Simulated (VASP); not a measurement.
# Cu2As (P4/nmm) in VASP: relaxation of cell and atoms with PBEsol

Aim: the relaxation of cell and atoms of Cu2As with PBEsol.

All numbers are computed with VASP 6.6.1; they aren't measurements. Logs are shortened: lines on timing, memory, paths and dates and some standing lists are left out, and cuts for length are marked.

**1. The cell of the first run**

The structure is tetragonal, space group P4/nmm (No. 129). Conventional cell: a = 3.788 Å, b = 3.788 Å, c = 5.942 Å, α = 90.00°, β = 90.00°, γ = 90.00°. Cu (site symmetry -4m2) has 4 As at 2.56 Å and 8 Cu at 2.61 to 2.68 Å within 3.4 Å. Cu (site symmetry 4mm) has 5 As at 2.41 to 2.68 Å and 4 Cu at 2.61 Å within 3.2 Å. Within 3.2 Å of As (site symmetry 4mm) lie 9 Cu at 2.41 to 2.68 Å.

**2. Relaxation of cell and atoms, PBEsol**

The input, INCAR:

```
  PREC = Accurate
  ENCUT = 600
  EDIFF = 1E-6
  ISMEAR = 0
  SIGMA = 0.1
  LREAL = F
  LASPH = T
  NELM = 100
  ALGO = Normal
  ISIF = 3
  LWAVE = F
  LCHARG = F
  GGA = PS
  IBRION = 2
  NSW = 100
  EDIFFG = -0.005
```

The input, KPOINTS:

```
regular mesh
0
Gamma
  10 10 6
```

The input, POSCAR:

```
Cu2As
1.0
    3.7880000000      0.0000000000      0.0000000000
    0.0000000000      3.7880000000      0.0000000000
    0.0000000000      0.0000000000      5.9420000000
Cu As
4 2
Direct
    0.0000000000      0.0000000000      0.0000000000
    0.5000000000      0.5000000000      0.0000000000
    0.0000000000      0.5000000000      0.3030000000
    0.5000000000      0.0000000000      0.6970000000
    0.0000000000      0.5000000000      0.7090000000
    0.5000000000      0.0000000000      0.2910000000
```

Potentials or basis: VASP PAW PBE potentials, release 64 (Cu, As).

Command:

```bash
> cat potpaw_PBE.64/Cu/POTCAR potpaw_PBE.64/As/POTCAR > POTCAR
> mpirun -np 1 vasp_std > vasp.out
```

OUTCAR:

```text
PREC = Accurate
   ENCUT = 600
   EDIFF = 1E-6
   ISMEAR = 0
   LREAL = F
   LASPH = T
   NELM = 100
   ISIF = 3
   GGA = PS
   IBRION = 2
   NSW = 100
   EDIFFG = -0.005

 ion  position               nearest neighbor table
   1  0.000  0.000  0.000-   5 2.56   6 2.56   5 2.56   6 2.56   3 2.61   3 2.61   4 2.61   4 2.61
                             2 2.68   2 2.68   2 2.68   2 2.68
   2  0.500  0.500  0.000-   5 2.56   6 2.56   6 2.56   5 2.56   4 2.61   3 2.61   3 2.61   4 2.61
                             1 2.68   1 2.68   1 2.68   1 2.68
   3  0.000  0.500  0.303-   5 2.41   2 2.61   1 2.61   1 2.61   2 2.61   6 2.68   6 2.68   6 2.68
                             6 2.68
   4  0.500  0.000  0.697-   6 2.41   2 2.61   1 2.61   2 2.61   1 2.61   5 2.68   5 2.68   5 2.68
                             5 2.68
   5  0.000  0.500  0.709-   3 2.41   2 2.56   1 2.56   1 2.56   2 2.56   4 2.68   4 2.68   4 2.68
                             4 2.68
   6  0.500  0.000  0.291-   4 2.41   2 2.56   1 2.56   2 2.56   1 2.56   3 2.68   3 2.68   3 2.68
                             3 2.68

  LATTYP: Found a simple tetragonal cell.
 ALAT       =     3.7880000000
 C/A-ratio  =     1.5686378036

  Lattice vectors:

 A1 = (   3.7880000000,   0.0000000000,   0.0000000000)
 A2 = (   0.0000000000,   3.7880000000,   0.0000000000)
 A3 = (   0.0000000000,   0.0000000000,   5.9420000000)

Analysis of symmetry for initial positions (statically):
=====================================================================
 Subroutine PRICEL returns:
 Original cell was already a primitive cell.

 Routine SETGRP: Setting up the symmetry group for a
 simple tetragonal supercell.

 Subroutine GETGRP returns: Found 16 space group operations
 (whereof  8 operations were pure point group operations)
 out of a pool of 16 trial point group operations.

The static configuration has the point symmetry D_2d.
 The point group associated with its full space group is D_4h.

Analysis of symmetry for dynamics (positions and initial velocities):
=====================================================================
 Subroutine PRICEL returns:
 Original cell was already a primitive cell.

 Routine SETGRP: Setting up the symmetry group for a
 simple tetragonal supercell.

 Subroutine GETGRP returns: Found 16 space group operations
 (whereof  8 operations were pure point group operations)
 out of a pool of 16 trial point group operations.

The dynamic configuration has the point symmetry D_2d.
 The point group associated with its full space group is D_4h.

 Subroutine INISYM returns: Found 16 space group operations
 (whereof  8 operations are pure point group operations),
[... 124 lines left out ...]
     AMIX_MAG =   1.60;   BMIX_MAG =  1.00
  volume/ion in A,a.u.               =      14.21        95.90
  Fermi-wavevector in a.u.,A,eV,Ry     =   1.405903  2.656771 26.892759  1.976562
  Thomas-Fermi vector in A             =   2.528317
   LORBIT       =      0    0 simple, 1 ext, 2 COOP (PROOUT), +10 PAW based schemes
   GGA     = PS    functional components
   LHFCALC =     F    Hartree Fock is set to
   AEXX    =    0.0000 exact exchange contribution
   IVDW    =     0    specifies the selected vdW correction
   LEPSILON=     F    determine dielectric tensor
   LRPA    =     F    only Hartree local field effects (RPA)
 conjugate gradient relaxation of ions
 non-spin polarized calculation
 Gauss-broadening in eV      SIGMA  =   0.10
  energy-cutoff  :      600.00
  volume of cell :       85.26
 maximum number of plane-waves:      2866
   NGX = 15   NGY = 15   NGZ = 23

--------------------------------------- Ionic step        1  -------------------------------------------

 number of electron      54.0000027 magnetization

 Free energy of the ion-electron system (eV)
  ---------------------------------------------------
  ext. energy  EPLUGINS =         0.00000000
  ---------------------------------------------------
  free energy    TOTEN  =       -27.42321054 eV

  energy without entropy =      -27.41607726  energy(sigma->0) =      -27.41964390

------------------------ aborting loop because EDIFF is reached ----------------------------------------

  FORCE on cell =-STRESS in cart. coord.  units (eV):
  Direction    XX          YY          ZZ          XY          YZ          ZX
  --------------------------------------------------------------------------------------
  -------------------------------------------------------------------------------------
  Total       -2.1861294     -2.1861294     -2.3385562      0.0000000     -0.0000000      0.0000000
  in kB      -41.0803238    -41.0803238    -43.9446300      0.0000000     -0.0000000      0.0000000
  external PRESSURE =     -42.0350925 kB  Pullay stress =       0.0000000 kB
[... 101 lines left out ...]
  FREE ENERGIE OF THE ION-ELECTRON SYSTEM (eV)
  ---------------------------------------------------
  free  energy   TOTEN  =       -27.4669845416 eV

  energy  without entropy=      -27.4597605382  energy(sigma->0) =      -27.46337254

[... ionic steps 4 to 30 ...]

--------------------------------------- Ionic step       31  -------------------------------------------

 number of electron      54.0000040 magnetization

------------------------ aborting loop because EDIFF is reached ----------------------------------------
[... 75 lines left out ...]
--------------------------------------- Ionic step       33  -------------------------------------------

 number of electron      54.0000040 magnetization

 Free energy of the ion-electron system (eV)
  ---------------------------------------------------
  ext. energy  EPLUGINS =         0.00000000
  ---------------------------------------------------
  free energy    TOTEN  =       -27.46924574 eV

  energy without entropy =      -27.46178827  energy(sigma->0) =      -27.46551700

 E-fermi :   7.4964     XC(G=0): -12.1045

 val. band max:        7.4892186739   @ k =   0.3000   0.0000   0.3333
 cond. band min:       7.5259543643   @ k =   0.5000   0.2000   0.5000
 fundamental gap:      0.0367356904
 Fermi energy:         7.4963731425

 k-point     1 :       0.0000    0.0000    0.0000
  band No.  band energies     occupation
      1      -6.0730      2.00000
      2      -4.0420      2.00000
      3       0.3351      2.00000
      4       2.4704      2.00000
      5       2.6832      2.00000
      6       2.6832      2.00000
[... 829 lines left out ...]
     31      12.2292      0.00000
     32      13.1038      0.00000

 [... further k-points ...]
[... 5 lines left out ...]
  --------------------------------------------------------------------------------------
  -------------------------------------------------------------------------------------
  Total       -0.0139411     -0.0139411     -0.0077550      0.0000000      0.0000000      0.0000000
  in kB       -0.2709670     -0.2709670     -0.1507300      0.0000000      0.0000000      0.0000000
  external PRESSURE =      -0.2308880 kB  Pullay stress =       0.0000000 kB
[... 21 lines left out ...]
  FREE ENERGIE OF THE ION-ELECTRON SYSTEM (eV)
  ---------------------------------------------------
  free  energy   TOTEN  =       -27.4692457383 eV

  energy  without entropy=      -27.4617882666  energy(sigma->0) =      -27.46551700

 reached required accuracy - stopping structural energy minimisation
```

CONTCAR:

```text
Cu2As
   1.00000000000000
     3.7503708394690509    0.0000000000000000    0.0000000000000000
     0.0000000000000000    3.7503708394690509   -0.0000000000000000
     0.0000000000000000   -0.0000000000000000    5.8606226979806877
  Cu              As
     4     2
Direct
     0.0000000000000000    0.0000000000000000    0.0000000000000000
     0.5000000000000000    0.5000000000000000    0.0000000000000000
     0.0000000000000000    0.5000000000000000    0.2984941042766817
     0.5000000000000000    0.0000000000000000    0.7015058957233183
     0.0000000000000000    0.5000000000000000    0.7096879228437030
     0.5000000000000000    0.0000000000000000    0.2903120771562973

  0.00000000E+00  0.00000000E+00  0.00000000E+00
  0.00000000E+00  0.00000000E+00  0.00000000E+00
  0.00000000E+00  0.00000000E+00  0.00000000E+00
  0.00000000E+00  0.00000000E+00  0.00000000E+00
  0.00000000E+00  0.00000000E+00  0.00000000E+00
  0.00000000E+00  0.00000000E+00  0.00000000E+00
```

Run time: 43 min. Hardware: 1 thread of Intel Xeon Platinum 8488C (Sapphire Rapids), shared host; peak memory 0.37 GiB.

What came out:

| Item | Value |
| --- | --- |
| Free energy | -27.4692 eV |
| Relaxed volume | 13.74 Å³/atom |
| Relaxed cell | a = 3.750 Å, b = 3.750 Å, c = 5.861 Å, α = 90.00°, β = 90.00°, γ = 90.00° |
| Space group after relaxing (to 0.05 Å) | P4/nmm (No. 129) |
| Energy gained by relaxing | 7.7 meV/atom |
| Ionic steps | 33 |
| Pressure after relaxing | 0.0 GPa |
| Largest force after relaxing | 0.004 eV/Å |
| Band gap on the k mesh | zero (band 27 reaches 8.97 eV, above the bottom of band 28 at 5.49 eV) |

Forces in eV/Å, atoms in the order of the input:
```
Cu   0.000  0.000  0.000
Cu   0.000  0.000  0.000
Cu   0.000  0.000 -0.002
Cu   0.000  0.000  0.002
As   0.000  0.000 -0.004
As   0.000  0.000  0.004
```

The path:
| step | energy change (eV) | largest force (eV/Å) | pressure (GPa) | volume (Å³) |
| --- | --- | --- | --- | --- |
| 1 | 0.0000 | 0.2324 | -4.20 | 85.26 |
| 2 | -0.0302 | 0.0907 | 2.41 | 80.74 |
| 3 | -0.0438 | 0.1133 | 0.26 | 82.30 |
| 4 | -0.0437 | 0.1167 | -0.22 | 82.39 |
| 5 | -0.0447 | 0.0781 | 0.10 | 82.42 |
| 6 | -0.0453 | 0.0443 | 0.03 | 82.47 |
| 7 | -0.0453 | 0.0555 | -0.07 | 82.48 |
| 8 | -0.0458 | 0.0284 | -0.13 | 82.41 |
| 9 | -0.0459 | 0.0166 | 0.29 | 82.31 |
| 10 | -0.0459 | 0.0164 | 0.19 | 82.35 |
| 11 | -0.0458 | 0.0218 | -0.30 | 82.58 |
| 12 | -0.0460 | 0.0149 | 0.02 | 82.44 |
| 13 | -0.0460 | 0.0139 | 0.05 | 82.45 |
| 14 | -0.0459 | 0.0142 | -0.24 | 82.52 |
| 15 | -0.0460 | 0.0147 | -0.03 | 82.46 |
| 16 | -0.0460 | 0.0156 | -0.04 | 82.46 |
| 17 | -0.0460 | 0.0154 | -0.07 | 82.46 |
| 18 | -0.0460 | 0.0091 | 0.08 | 82.37 |
| 19 | -0.0460 | 0.0067 | 0.15 | 82.39 |
| 20 | -0.0460 | 0.0101 | -0.10 | 82.42 |
| 21 | -0.0460 | 0.0065 | -0.07 | 82.40 |
| 22 | -0.0460 | 0.0062 | 0.02 | 82.40 |
| 23 | -0.0460 | 0.0045 | 0.18 | 82.40 |
| 24 | -0.0460 | 0.0063 | -0.15 | 82.48 |
| 25 | -0.0460 | 0.0070 | 0.10 | 82.43 |
| 26 | -0.0460 | 0.0057 | -0.10 | 82.45 |
| 27 | -0.0460 | 0.0076 | -0.05 | 82.44 |
| 28 | -0.0460 | 0.0076 | -0.03 | 82.43 |
| 29 | -0.0460 | 0.0074 | 0.03 | 82.43 |
| 30 | -0.0460 | 0.0060 | -0.07 | 82.43 |
| 31 | -0.0460 | 0.0068 | 0.00 | 82.43 |
| 32 | -0.0460 | 0.0045 | -0.04 | 82.43 |
| 33 | -0.0460 | 0.0038 | -0.02 | 82.43 |

Final structure:
```cif
data_structure
_symmetry_space_group_name_H-M 'P 1'
_symmetry_Int_Tables_number 1
_cell_length_a 3.7504
_cell_length_b 3.7504
_cell_length_c 5.8606
_cell_angle_alpha 90.000
_cell_angle_beta 90.000
_cell_angle_gamma 90.000
_cell_volume 82.43
loop_
_atom_site_label
_atom_site_type_symbol
_atom_site_fract_x
_atom_site_fract_y
_atom_site_fract_z
_atom_site_occupancy
Cu1 Cu 0.00000 0.00000 0.00000 1
Cu2 Cu 0.50000 0.50000 0.00000 1
Cu3 Cu 0.00000 0.50000 0.29849 1
Cu4 Cu 0.50000 0.00000 0.70151 1
As1 As 0.00000 0.50000 0.70969 1
As2 As 0.50000 0.00000 0.29031 1
```

Levels at points of the mesh, in eV from the Fermi level:
```
           k point  band 23  band 24  band 25  band 26  band 27  band 28  band 29  band 30  band 31  band 32
(0.00, 0.00, 0.00)    -2.39    -2.39    -2.26    -0.79     0.89     0.96     0.96     2.66     4.14     5.41
(0.50, 0.00, 0.00)    -2.04    -2.04    -1.61    -1.61     1.05     1.05     3.40     3.40     5.25     5.25
(0.50, 0.50, 0.00)    -2.30    -2.30    -2.07    -2.07    -2.01    -2.01     0.11     0.11     2.95     2.95
(0.00, 0.00, 0.50)    -2.24    -1.46    -0.91    -0.91    -0.21    -0.21     2.08     2.53     4.20     4.62
(0.50, 0.00, 0.50)    -2.37    -2.37     0.52     0.52     1.47     1.47     1.47     1.47     4.17     4.17
(0.50, 0.50, 0.50)    -2.48    -2.48    -2.34    -2.34    -1.67    -1.67     3.22     3.22     4.45     4.45
```

Caveat: the PAW data sets were made with another functional, which shifts forces and pressure a little.
